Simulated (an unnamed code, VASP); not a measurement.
# CaS (Oldhamite): VASP beside the unnamed code, part 2 of 2

One calculation is typed for both programs; each brings its own data sets and cutoff. How far apart do they land?

VASP 6.6.1 and the unnamed code.

So far. Step 4 (Differences): The walks stopped with -0.01 GPa left in the unnamed code and 0.03 GPa in VASP; each walk ends within a tolerance, so the volume difference is uncertain by about these residues over the bulk modulus, most in soft cells.

## (5) VASP: relaxation, PBE

Level of this step: PBE; plane waves and PAW (Ca_pv, S) (VASP).

This run makes the geometry at which the two programs are then compared.

The input, INCAR:

```
SYSTEM = Ca7S8
PREC = Normal
ENCUT = 280
EDIFF = 1E-05
NELM = 120
ISMEAR = 0
SIGMA = 0.05
LREAL = Auto
ALGO = Fast
GGA = PE
NBANDS = 67
LORBIT = 11
LWAVE = .FALSE.
LCHARG = .FALSE.
NCORE = 3
IBRION = 2
NSW = 60
ISIF = 2
EDIFFG = -0.05
POTIM = 0.4
MAXMIX = 40
ISYM = 0
```

The input, POSCAR:

```
Ca7S8
1.0
    0.0000000000      5.7099766538      5.7099766538
    5.7099766538      0.0000000000      5.7099766538
    5.7099766538      5.7099766538      0.0000000000
Ca S
7 8
Direct
    0.0014123894     -0.0002549868      0.5014654443
    0.0046495596      0.4969139304     -0.0014784227
    0.0025965846      0.4986803817      0.4994388637
    0.5004921259      0.0014228136     -0.0003925730
    0.5001601142     -0.0018488052      0.4992692707
    0.4985086089      0.5004670200      0.0016305234
    0.5009332059      0.4990953132      0.4981659419
    0.2545120868      0.2490141073      0.2500205545
    0.2511337650      0.2482540711      0.7422496993
    0.2514941486      0.7492670522      0.2492541662
    0.2436821729      0.7549952122      0.7524228173
    0.7487162728      0.2536062004      0.2535488958
    0.7483071664      0.2522794026      0.7459202175
    0.7464630454      0.7511438567      0.2492379806
    0.7482995063      0.7513562892      0.7483913676
```

The input, KPOINTS:

```
Automatic mesh
0
Gamma
2 2 2
0 0 0
```

The projector-augmented-wave data sets are Ca_pv and S (PBE family, release 64).

The run is started by

```sh
> mpirun -np 3 vasp_std
```

Numbers of over 12 decimals in the logs are rounded to 6 here.

Output:

```text
[banner, memory and clock lines left out]
running    3 mpi-ranks, on    1 nodes
[...]
LDA part: xc-table for (Slater+PW92), standard interpolation
 POSCAR, INCAR and KPOINTS ok, starting setup
[...]
entering main loop
       N       E                     dE             d eps       ncg     rms          rms(c)
DAV:   1     0.115749283616E+04    0.11575E+04   -0.24466E+04  1219   0.155E+03
DAV:   2     0.251747207898E+03   -0.90575E+03   -0.88038E+03  1072   0.471E+02
DAV:   3    -0.392477673239E+02   -0.29099E+03   -0.28454E+03  1376   0.210E+02
DAV:   4    -0.739440789948E+02   -0.34696E+02   -0.34283E+02  1541   0.790E+01
[...]
RMM:  13    -0.737216216494E+02   -0.72204E-03   -0.11666E-03  1620   0.130E-01    0.790E-02
RMM:  14    -0.737216431790E+02   -0.21530E-04   -0.48704E-04  1574   0.729E-02    0.810E-02
RMM:  15    -0.737216401303E+02    0.30487E-05   -0.97027E-05  1342   0.416E-02
   1 F= -.73721640E+02 E0= -.73708252E+02  d E =-.737216E+02
[...]
WARNING in EDDRMM: call to ZHEGV failed, returncode =   8  4     38
[... from here on, the cycles between the ionic steps are left out ...]
   2 F= -.73755299E+02 E0= -.73741898E+02  d E =-.336592E-01
[...]
WARNING in EDDRMM: call to ZHEGV failed, returncode =   6  3     34
   3 F= -.73811077E+02 E0= -.73797662E+02  d E =-.894364E-01
[...]
WARNING in EDDRMM: call to ZHEGV failed, returncode =   8  4     51
WARNING in EDDRMM: call to ZHEGV failed, returncode =   8  4     42
   4 F= -.73814097E+02 E0= -.73800696E+02  d E =-.924569E-01
   5 F= -.73817170E+02 E0= -.73803758E+02  d E =-.307348E-02
[...]
WARNING in EDDRMM: call to ZHEGV failed, returncode =   8  4     37
[...]
WARNING in EDDRMM: call to ZHEGV failed, returncode =   6  3     42
   6 F= -.73818374E+02 E0= -.73804954E+02  d E =-.427689E-02
[...]
reached required accuracy - stopping structural energy minimisation
```

From OUTCAR (step 5):

```text
  Total       -1.0994324     -0.9821568     -1.0500708     -0.0028381      0.0026478     -0.0045925
  in kB       -4.7309257     -4.2262815     -4.5185196     -0.0122123      0.0113937     -0.0197617
  external PRESSURE =      -4.4919089 kB  Pullay stress =       0.0000000 kB

 POSITION                                       TOTAL-FORCE (eV/Angst)
 -----------------------------------------------------------------------------------
      2.85789      2.85454      0.00539        -0.001818      0.002060     -0.018453
      8.55412      5.71099      2.85278         0.009443     -0.018250      0.006047
      5.70131      2.84546      2.85895         0.021700      0.013943     -0.001055
      5.70414      8.55819      2.85939        -0.008495      0.006518     -0.003424
      8.55360      5.70741      8.56919         0.013890      0.015012     -0.006465
      8.56664      8.56608      5.71288        -0.004257     -0.008585      0.012025
      5.71827      5.70102      5.70867        -0.024202      0.011193      0.007675
      2.84737      2.85365      2.85992         0.009039      0.001945     -0.006356
      5.70031      5.70453      2.93020         0.005068     -0.004888     -0.004042
      5.71403      2.92650      5.71415        -0.009390     -0.012498     -0.001501
      8.49961      5.71001      5.70795        -0.011637     -0.003990      0.015022
      2.93470      5.71190      5.71291        -0.008820     -0.010159     -0.006782
      5.71284      8.47543      5.71433        -0.006588      0.022997     -0.003848
      5.69964      5.70404      8.48788         0.011613     -0.001294      0.010795
      8.55827      8.56569      8.56797         0.004454     -0.014004      0.000361
 -----------------------------------------------------------------------------------
    total drift:                                0.004144     -0.007665      0.000758

  FREE ENERGIE OF THE ION-ELECTRON SYSTEM (eV)
  ---------------------------------------------------
  free  energy   TOTEN  =       -73.8183739104 eV

  energy  without entropy=      -73.7915343465  energy(sigma->0) =      -73.80495413

[... 1 part as in an earlier step ...]

[... 3 further parts left out ...]
[key lines of the parts left out:]
E-fermi :   1.9989
```

## (6) the unnamed code: single point, PBE

The same cell, functional, mesh and smearing now go to the unnamed code, which takes its cutoff from its data sets.

The structure compared here is the end of the VASP relaxation.

The input, input.yaml:

```yaml
crystal:
  lattice:
    - [0.0, 5.70997665, 5.70997665]
    - [5.70997665, 0.0, 5.70997665]
    - [5.70997665, 5.70997665, 0.0]
  atoms:
    - { symbol: Ca, position: [0.00017842, 0.00076469, 0.49974294] }
    - { symbol: Ca, position: [0.00084491, 0.49876858, 0.99933235] }
    - { symbol: Ca, position: [0.00027172, 0.50042184, 0.49805948] }
    - { symbol: Ca, position: [0.50030412, 0.00046739, 0.9985098] }
    - { symbol: Ca, position: [0.50114036, 0.99959872, 0.49841021] }
    - { symbol: Ca, position: [0.50020566, 0.50030272, 0.99998982] }
    - { symbol: Ca, position: [0.49837481, 0.50139558, 0.50005653] }
    - { symbol: S, position: [0.25098185, 0.24988241, 0.24878295] }
    - { symbol: S, position: [0.25695627, 0.25621607, 0.7420906] }
    - { symbol: S, position: [0.25627246, 0.74445853, 0.25625162] }
    - { symbol: S, position: [0.25554886, 0.74409706, 0.74445691] }
    - { symbol: S, position: [0.74344437, 0.25706869, 0.25689174] }
    - { symbol: S, position: [0.74229005, 0.25847197, 0.74203009] }
    - { symbol: S, position: [0.743634, 0.7428651, 0.25532546] }
    - { symbol: S, position: [0.75091289, 0.74961251, 0.74921423] }
hamiltonian:
  xc: pbe
  pseudopotentials: { kind: paw }
kpoints:
  mp_grid: { grid: [2, 2, 2] }
scf:
  occupations: { method: gaussian, width: 0.05 }
  n_extra_bands: 7
output:
  forces: true
  eigenvalues: true
```

The run is started by

```sh
> dft run input.yaml --threads 4 --pin off --max-ram 9216MiB --backend cpu --events-out ev --progress --plain --runs-dir out
```

Output:

```text
[...]
Crystal: 15 atoms, lattice volume = 372.334 Å³
Basis set: ecut = 420 eV, 7391 PW (Γ), exchange–correlation on 108×108×108 points (8 copies of the dense FFT grid, shifted against one another)
Bands: 66, of which v1, the nominal top of the filled ones, is band 59 counted from 1 (58 counted from 0)
Symmetry: 1 space group operations
[...]
k-points: 8
[...]
max |Σ_I F_I| component: 7.14e-5 eV/Å
--- Band table (eV; the first three rows and the last of 8) ---
  k-point 0: bands = [... 55 lower, 4.3420, 4.3474, 4.9851, 4.9855, 4.9858, 7.6519, 7.6526, 7.6535, ... 3 higher]
  k-point 1: bands = [... 55 lower, 4.0374, 4.2765, 4.2783, 4.7139, 4.7160, 8.8621, 8.8978, 8.8991, ... 3 higher]
  k-point 2: bands = [... 55 lower, 4.0387, 4.2758, 4.2774, 4.7146, 4.7156, 8.8646, 8.8986, 8.9006, ... 3 higher]
  k-point 7: bands = [... 55 lower, 4.0384, 4.2752, 4.2768, 4.7150, 4.7153, 8.8647, 8.8995, 8.9002, ... 3 higher]
[key lines of the parts left out:]
SCF converged after 8 iterations
Free energy (F): -19961.965851 eV
Fermi energy:    4.703794 eV
```

It took 4 s on 4 threads of AMD EPYC 9R14 (Zen 4), shared host; peak memory 0.94 GiB; 11 s of CPU time.

## (7) Comparison

What differs besides the data sets and the points named for the pairs above, as far as they apply: the data sets hold 118 valence electrons in the unnamed code (default PAW (the set named soft_2) files) and 104 in VASP; the cutoff is 420 eV in the unnamed code and 280 eV in VASP (PREC = Normal, projectors in real space). Total energies have different zeros and are not compared.

At this near-relaxed geometry the largest component of a force difference is 8 meV/Å. VASP's last cycles still show a density residual of 1e-02, so its state may not be settled.

## (8) Summary of results

```yaml
difference_in_volume_relaxation_of_cell_and_atoms_pbe: 0.12 %
r_m_s_force_difference_single_point_pbe: 2.1 meV/Å
```

**Reading.** The r.m.s. force difference is 2.1 meV/Å (single point, PBE), within the 12 meV/Å picked in this series as the mark of a large difference. Such differences can come from data sets, numerical settings and the points named under the comparisons, not from the functional's error against experiment.

[Lines on the potential files, build, host, timing and source positions are cut from VASP's logs without a mark.]

[Logs are printed without paths, hosts, clocks, repeated set-up lines and the standing remarks that a program may print on its own settings, such as how far it seeks lower states.]

[Hosts, paths, dates, database ids (printed as entryN), source tags and the programs' standing remarks are cut or masked in the printed files.]
